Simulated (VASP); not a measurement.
# CuTe (Pmmn) in VASP: notebook

The runs below take CuTe through single point, with PBEsol.

All numbers are computed with VASP 6.6.1; they aren't measurements. Logs are shortened: lines on timing, memory, paths and dates and some standing lists are left out, and cuts for length are marked.

### 1 The cell of the first run

It takes space group Pmmn (No. 59, orthorhombic). Conventional cell: a = 3.100 Å, b = 4.020 Å, c = 6.517 Å, α = 90.00°, β = 90.00°, γ = 90.00°. Within 3.3 Å of Cu (site symmetry mm2) lie 4 Te at 2.49 to 2.64 Å and 6 Cu at 2.62 to 3.10 Å. Te (site symmetry mm2) has 4 Cu at 2.49 to 2.64 Å and 2 Te at 3.10 Å within 3.3 Å.

### 2 Single point, PBEsol (strain -0.0500 x Voigt [0, 0, 1, 0, 0, 0])

INCAR

```
PREC = Accurate
ENCUT = 520
EDIFF = 1E-6
ISMEAR = 0
SIGMA = 0.15
LREAL = False
LASPH = True
NELM = 100
ALGO = Normal
ISIF = 2
LWAVE = False
LCHARG = False
GGA = PS
NBANDS = 25
```

KPOINTS

```
regular mesh
0
Gamma
  16 12 8
```

POSCAR

```
CuTe
1.0
    3.1000000000      0.0000000000      0.0000000000
    0.0000000000      4.0200000000      0.0000000000
    0.0000000000      0.0000000000      6.5170000000
Cu Te
2 2
Direct
    0.0000000000      0.5000000000      0.4490000000
    0.5000000000      0.0000000000      0.5510000000
    0.0000000000      0.0000000000      0.2230000000
    0.5000000000      0.5000000000      0.7770000000
```

Potentials or basis: VASP PAW PBE potentials, release 64 (Cu, Te).

Run with:

```
$ cat potpaw_PBE.64/Cu/POTCAR potpaw_PBE.64/Te/POTCAR > POTCAR
$ mpirun -np 1 vasp_std > vasp.out
```

OUTCAR:

```text
PREC = Accurate
   ENCUT = 520
   EDIFF = 1E-6
   ISMEAR = 0
   LREAL = False
   LASPH = True
   NELM = 100
   ISIF = 2
   GGA = PS

 ion  position               nearest neighbor table
   1  0.000  0.500  0.449-   3 2.49   3 2.49   2 2.62   2 2.62   2 2.62   2 2.62   4 2.64   4 2.64

   2  0.500  0.000  0.551-   4 2.49   4 2.49   1 2.62   1 2.62   1 2.62   1 2.62   3 2.64   3 2.64

   3  0.000  0.000  0.223-   1 2.49   1 2.49   2 2.64   2 2.64
   4  0.500  0.500  0.777-   2 2.49   2 2.49   1 2.64   1 2.64

  LATTYP: Found a simple orthorhombic cell.
 ALAT       =     3.1000000000
 B/A-ratio  =     1.2967741935
 C/A-ratio  =     2.1022580645

  Lattice vectors:

 A1 = (   3.1000000000,   0.0000000000,   0.0000000000)
 A2 = (   0.0000000000,   4.0200000000,   0.0000000000)
 A3 = (   0.0000000000,   0.0000000000,   6.5170000000)

Analysis of symmetry for initial positions (statically):
=====================================================================
 Subroutine PRICEL returns:
 Original cell was already a primitive cell.

 Routine SETGRP: Setting up the symmetry group for a
 simple orthorhombic supercell.

 Subroutine GETGRP returns: Found  8 space group operations
 (whereof  4 operations were pure point group operations)
 out of a pool of  8 trial point group operations.

The static configuration has the point symmetry C_2v.
 The point group associated with its full space group is D_2h.

Analysis of symmetry for dynamics (positions and initial velocities):
=====================================================================
 Subroutine PRICEL returns:
 Original cell was already a primitive cell.

 Routine SETGRP: Setting up the symmetry group for a
 simple orthorhombic supercell.

 Subroutine GETGRP returns: Found  8 space group operations
 (whereof  4 operations were pure point group operations)
 out of a pool of  8 trial point group operations.

The dynamic configuration has the point symmetry C_2v.
 The point group associated with its full space group is D_2h.

 Subroutine INISYM returns: Found  8 space group operations
 (whereof  4 operations are pure point group operations),
 and found     1 'primitive' translations

----------------------------------------------------------------------------------------

                                     Primitive cell

  volume of cell :      81.2149

  direct lattice vectors                    reciprocal lattice vectors
     3.100000000  0.000000000  0.000000000     0.322580645  0.000000000  0.000000000
     0.000000000  4.020000000  0.000000000     0.000000000  0.248756219  0.000000000
     0.000000000  0.000000000  6.517000000     0.000000000  0.000000000  0.153444837

  length of vectors
     3.100000000  4.020000000  6.517000000     0.322580645  0.248756219  0.153444837

  position of ions in fractional coordinates (direct lattice)
     0.000000000  0.500000000  0.449000000
     0.500000000  0.000000000  0.551000000
     0.000000000  0.000000000  0.223000000
     0.500000000  0.500000000  0.777000000

  ion indices of the primitive-cell ions
   primitive index   ion index
                 1           1
                 2           2
                 3           3
                 4           4

----------------------------------------------------------------------------------------

 KPOINTS: regular mesh

Automatic generation of k-mesh.
 Grid dimensions read from file:
 generate k-points for:   16   12    8

 Generating k-lattice:

  Cartesian coordinates                     Fractional coordinates (reciprocal lattice)
     0.020161290  0.000000000  0.000000000     0.062500000  0.000000000  0.000000000
     0.000000000  0.020729685  0.000000000     0.000000000  0.083333333  0.000000000
     0.000000000  0.000000000  0.019180605     0.000000000  0.000000000  0.125000000

  Length of vectors
     0.020161290  0.020729685  0.019180605

  Shift w.r.t. Gamma in fractional coordinates (k-lattice)
     0.000000000  0.000000000  0.000000000

 Subroutine IBZKPT returns following result:
 ===========================================

 Found    315 irreducible k-points:

 Following reciprocal coordinates:
            Coordinates               Weight
  0.000000  0.000000  0.000000      1.000000
  0.062500  0.000000  0.000000      2.000000
  0.125000  0.000000  0.000000      2.000000
  0.187500  0.000000  0.000000      2.000000
  0.250000  0.000000  0.000000      2.000000
  0.312500  0.000000  0.000000      2.000000
[... 16 lines left out ...]
  0.250000  0.166667  0.000000      4.000000
  0.312500  0.166667  0.000000      4.000000
 [... further k-points ...]
   k-points           NKPTS =    315   k-points in BZ     NKDIM =    315   number of bands    NBANDS=     25
   number of dos      NEDOS =    301   number of ions     NIONS =      4
   total plane-waves  NPLWV =  34560
   dimension x,y,z NGX =    24 NGY =   30 NGZ =   48
   dimension x,y,z NGXF=    48 NGYF=   60 NGZF=   96
   ions per type =               2   2
   NGX,Y,Z   is equivalent  to a cutoff of  12.87, 12.41, 12.24 a.u.
   NGXF,Y,Z  is equivalent  to a cutoff of  25.74, 24.81, 24.49 a.u.
 SYSTEM =  unknown system
   PREC   = accura    normal or accurate (medium, high low for compatibility)
   ISTART =      0    job   : 0-new  1-cont  2-samecut
   ICHARG =      2    charge: 1-file 2-atom 10-const
   ISPIN  =      1    spin polarized calculation?
   LNONCOLLINEAR =      F non collinear calculations
   LSORBIT =      F    spin-orbit coupling
   LASPH  =      T    aspherical Exc in radial PAW
   ENCUT  =  520.0 eV  38.22 Ry    6.18 a.u.   5.76  7.47 12.12*2*pi/ulx,y,z
   NELM   =    100;   NELMIN=  2; NELMDL= -5     # of ELM steps
   EDIFF  = 0.1E-05   stopping-criterion for ELM
   LREAL  =      F    real-space projection
   EDIFFG = 0.1E-04   stopping-criterion for IOM
   NSW    =      0    number of steps for IOM
   IBRION =     -1    ionic relax: 0-MD 1-quasi-New 2-CG
   NFREE  =      0    steps in history (QN), initial steepest desc. (CG)
   ISIF   =      2    stress and relaxation
   ISYM   =      2    0-nonsym 1-usesym 2-fastsym
   POTIM  = 0.5000    time-step for ionic-motion
   TEBEG  =    0.0;   TEEND  =   0.0 temperature during run
   PSTRESS=    0.0 pullay stress
   NELECT =      34.0000    total number of electrons
   NUPDOWN=      -1.0000    fix difference up-down
   EMIN   =  10.00;   EMAX   =-10.00  energy-range for DOS
   EFERMI =   0.00;   METHOD = LEGACY
   ISMEAR =     0;   SIGMA  =   0.15  broadening in eV -4-tet -1-fermi 0-gaus
   EFERMI_NEDOS =   21; number of points for ismear=-14 and -15
   IALGO  =     38    algorithm
   IMIX   =      4    mixing-type and parameters
     AMIX     =   0.40;   BMIX     =  1.00
     AMIX_MAG =   1.60;   BMIX_MAG =  1.00
  volume/ion in A,a.u.               =      20.30       137.02
  Fermi-wavevector in a.u.,A,eV,Ry     =   1.224680  2.314310 20.406579  1.499841
  Thomas-Fermi vector in A             =   2.359746
   LORBIT       =      0    0 simple, 1 ext, 2 COOP (PROOUT), +10 PAW based schemes
   GGA     = PS    functional components
   LHFCALC =     F    Hartree Fock is set to
   AEXX    =    0.0000 exact exchange contribution
   IVDW    =     0    specifies the selected vdW correction
   LEPSILON=     F    determine dielectric tensor
   LRPA    =     F    only Hartree local field effects (RPA)
 non-spin polarized calculation
 Gauss-broadening in eV      SIGMA  =   0.15
  energy-cutoff  :      520.00
  volume of cell :       81.21
 maximum number of plane-waves:      2208
 NGX is ok and might be reduce to    24
   NGX = 11   NGY = 15   NGZ = 25

 number of electron      33.9999994 magnetization

 Free energy of the ion-electron system (eV)
  ---------------------------------------------------
  ext. energy  EPLUGINS =         0.00000000
  ---------------------------------------------------
  free energy    TOTEN  =       -15.72475553 eV

  energy without entropy =      -15.70867286  energy(sigma->0) =      -15.71671420

 E-fermi :   7.6402     XC(G=0): -10.7438

 val. band max:        7.6397524699   @ k =   0.1250   0.0000   0.0000
 cond. band min:       7.6469400147   @ k =   0.3125   0.0000   0.1250
 fundamental gap:      0.0071875448
 Fermi energy:         7.6401826252

 k-point     1 :       0.0000    0.0000    0.0000
  band No.  band energies     occupation
      1      -6.1826      2.00000
      2      -4.8213      2.00000
      3       0.5502      2.00000
      4       2.9118      2.00000
      5       2.9621      2.00000
      6       3.8556      2.00000
[... 17 lines left out ...]
     24      15.4809      0.00000
     25      16.2417      0.00000

 k-point     2 :       0.0625    0.0000    0.0000
  band No.  band energies     occupation
      1      -6.1264      2.00000
      2      -4.7725      2.00000
      3       0.6066      2.00000
      4       2.9306      2.00000
      5       2.9785      2.00000
      6       3.8707      2.00000
[... 17 lines left out ...]
     24      15.6353      0.00000
     25      15.8823      0.00000

 k-point     3 :       0.1250    0.0000    0.0000
  band No.  band energies     occupation
      1      -5.9590      2.00000
      2      -4.6284      2.00000
      3       0.7733      2.00000
      4       2.9845      2.00000
      5       3.0212      2.00000
      6       3.8736      2.00000
[... 17 lines left out ...]
     24      15.5939      0.00000
     25      16.9084      0.00000

 k-point     4 :       0.1875    0.0000    0.0000
  band No.  band energies     occupation
      1      -5.6841      2.00000
      2      -4.3970      2.00000
      3       1.0423      2.00000
      4       3.0672      2.00000
      5       3.0676      2.00000
      6       3.8802      2.00000
[... 17 lines left out ...]
     24      15.8568      0.00000
     25      17.6583      0.00000
[... 477 lines left out ...]
 k-point    22 :       0.1875    0.1667    0.0000
  band No.  band energies     occupation
      1      -5.5209      2.00000
      2      -4.3623      2.00000
      3       1.2657      2.00000
      4       2.8666      2.00000
      5       3.1579      2.00000
      6       3.3510      2.00000
[... 17 lines left out ...]
     24      16.1128      0.00000
     25      16.6884      0.00000

 k-point    23 :       0.2500    0.1667    0.0000
  band No.  band energies     occupation
      1      -5.1493      2.00000
      2      -4.0555      2.00000
      3       1.6156      2.00000
      4       2.9611      2.00000
      5       3.0478      2.00000
      6       3.4394      2.00000
[... 17 lines left out ...]
     24      15.0310      0.00000
     25      15.8859      0.00000

 k-point    24 :       0.3125    0.1667    0.0000
  band No.  band energies     occupation
      1      -4.6954      2.00000
      2      -3.7106      2.00000
      3       2.0068      2.00000
      4       2.5651      2.00000
      5       2.8623      2.00000
      6       3.3513      2.00000
[... 17 lines left out ...]
     24      14.8128      0.00000
     25      14.9419      0.00000

 [... further k-points ...]
[... 5 lines left out ...]
  --------------------------------------------------------------------------------------
  -------------------------------------------------------------------------------------
  Total        2.4867553      2.9500359      4.5058794      0.0000000      0.0000000      0.0000000
  in kB       49.0578105     58.1972430     88.8903632      0.0000000      0.0000000      0.0000000
  external PRESSURE =      65.3818055 kB  Pullay stress =       0.0000000 kB

 VOLUME and BASIS-vectors are now :
 -----------------------------------------------------------------------------
  energy-cutoff  :      520.00
  volume of cell :       81.21
      direct lattice vectors                 reciprocal lattice vectors
     3.100000000  0.000000000  0.000000000     0.322580645  0.000000000  0.000000000
     0.000000000  4.020000000  0.000000000     0.000000000  0.248756219  0.000000000
     0.000000000  0.000000000  6.517000000     0.000000000  0.000000000  0.153444837

 POSITION                                       TOTAL-FORCE (eV/Angst)
 -----------------------------------------------------------------------------------
      0.00000      2.01000      2.92613         0.000000      0.000000      0.252237
      1.55000      0.00000      3.59087         0.000000      0.000000     -0.252237
      0.00000      0.00000      1.45329         0.000000      0.000000     -1.107420
      1.55000      2.01000      5.06371         0.000000      0.000000      1.107420
 -----------------------------------------------------------------------------------
    total drift:                                0.000000      0.000000      0.000000

  FREE ENERGIE OF THE ION-ELECTRON SYSTEM (eV)
  ---------------------------------------------------
  free  energy   TOTEN  =       -15.7247555281 eV

  energy  without entropy=      -15.7086728626  energy(sigma->0) =      -15.71671420
```

It took 13 min on 1 thread of Intel Xeon 8259CL, shared host; peak memory 0.62 GiB.

What came out:

- Free energy: -15.7248 eV
- Pressure: 6.5 GPa
- Largest force: 1.107 eV/Å
- Band gap on the k mesh: zero (bands 17 and 18 overlap by 5.03 eV)

Forces in eV/Å, atoms in the order of the input:
```
Cu   0.000  0.000  0.252
Cu   0.000  0.000 -0.252
Te   0.000  0.000 -1.107
Te   0.000  0.000  1.107
```

Levels at points of the mesh, in eV from the Fermi level:
| k point | band 14 | band 15 | band 16 | band 17 | band 18 | band 19 | band 20 | band 21 |
| --- | --- | --- | --- | --- | --- | --- | --- | --- |
| (0.00, 0.00, 0.00) | -2.20 | -0.71 | 0.44 | 1.65 | 1.97 | 2.24 | 3.55 | 3.73 |
| (0.50, 0.00, 0.00) | -2.65 | -1.48 | -1.48 | 0.44 | 0.44 | 3.80 | 3.80 | 5.06 |
| (0.00, 0.50, 0.00) | -2.71 | -2.54 | -2.54 | 3.10 | 3.10 | 5.30 | 5.30 | 6.90 |
| (0.50, 0.50, 0.00) | -2.35 | -2.00 | -2.00 | -1.85 | -1.85 | 2.15 | 2.15 | 2.42 |
| (0.00, 0.00, 0.50) | -2.20 | -2.08 | -0.48 | 2.08 | 2.36 | 2.86 | 2.90 | 5.31 |
| (0.50, 0.00, 0.50) | -2.55 | -0.48 | -0.48 | 0.47 | 0.47 | 1.76 | 1.76 | 5.26 |
| (0.00, 0.50, 0.50) | -2.71 | -1.84 | -1.84 | 2.11 | 2.11 | 3.13 | 3.13 | 8.19 |
| (0.50, 0.50, 0.50) | -2.51 | -2.30 | -2.30 | -1.67 | -1.67 | 3.83 | 3.83 | 4.06 |

Caveat: the cell differs from its parent crystal (strain -0.0500 x Voigt [0, 0, 1, 0, 0, 0]); the cell stands under pressure; the PAW data sets were made with another functional, which shifts forces and pressure a little; spin-orbit coupling is left out, which moves the levels of the heavy elements; this functional lacks dispersion, which binds layers or chains, so the pressure and a relaxed spacing across them are unreliable.

[end of part 1 of 2]
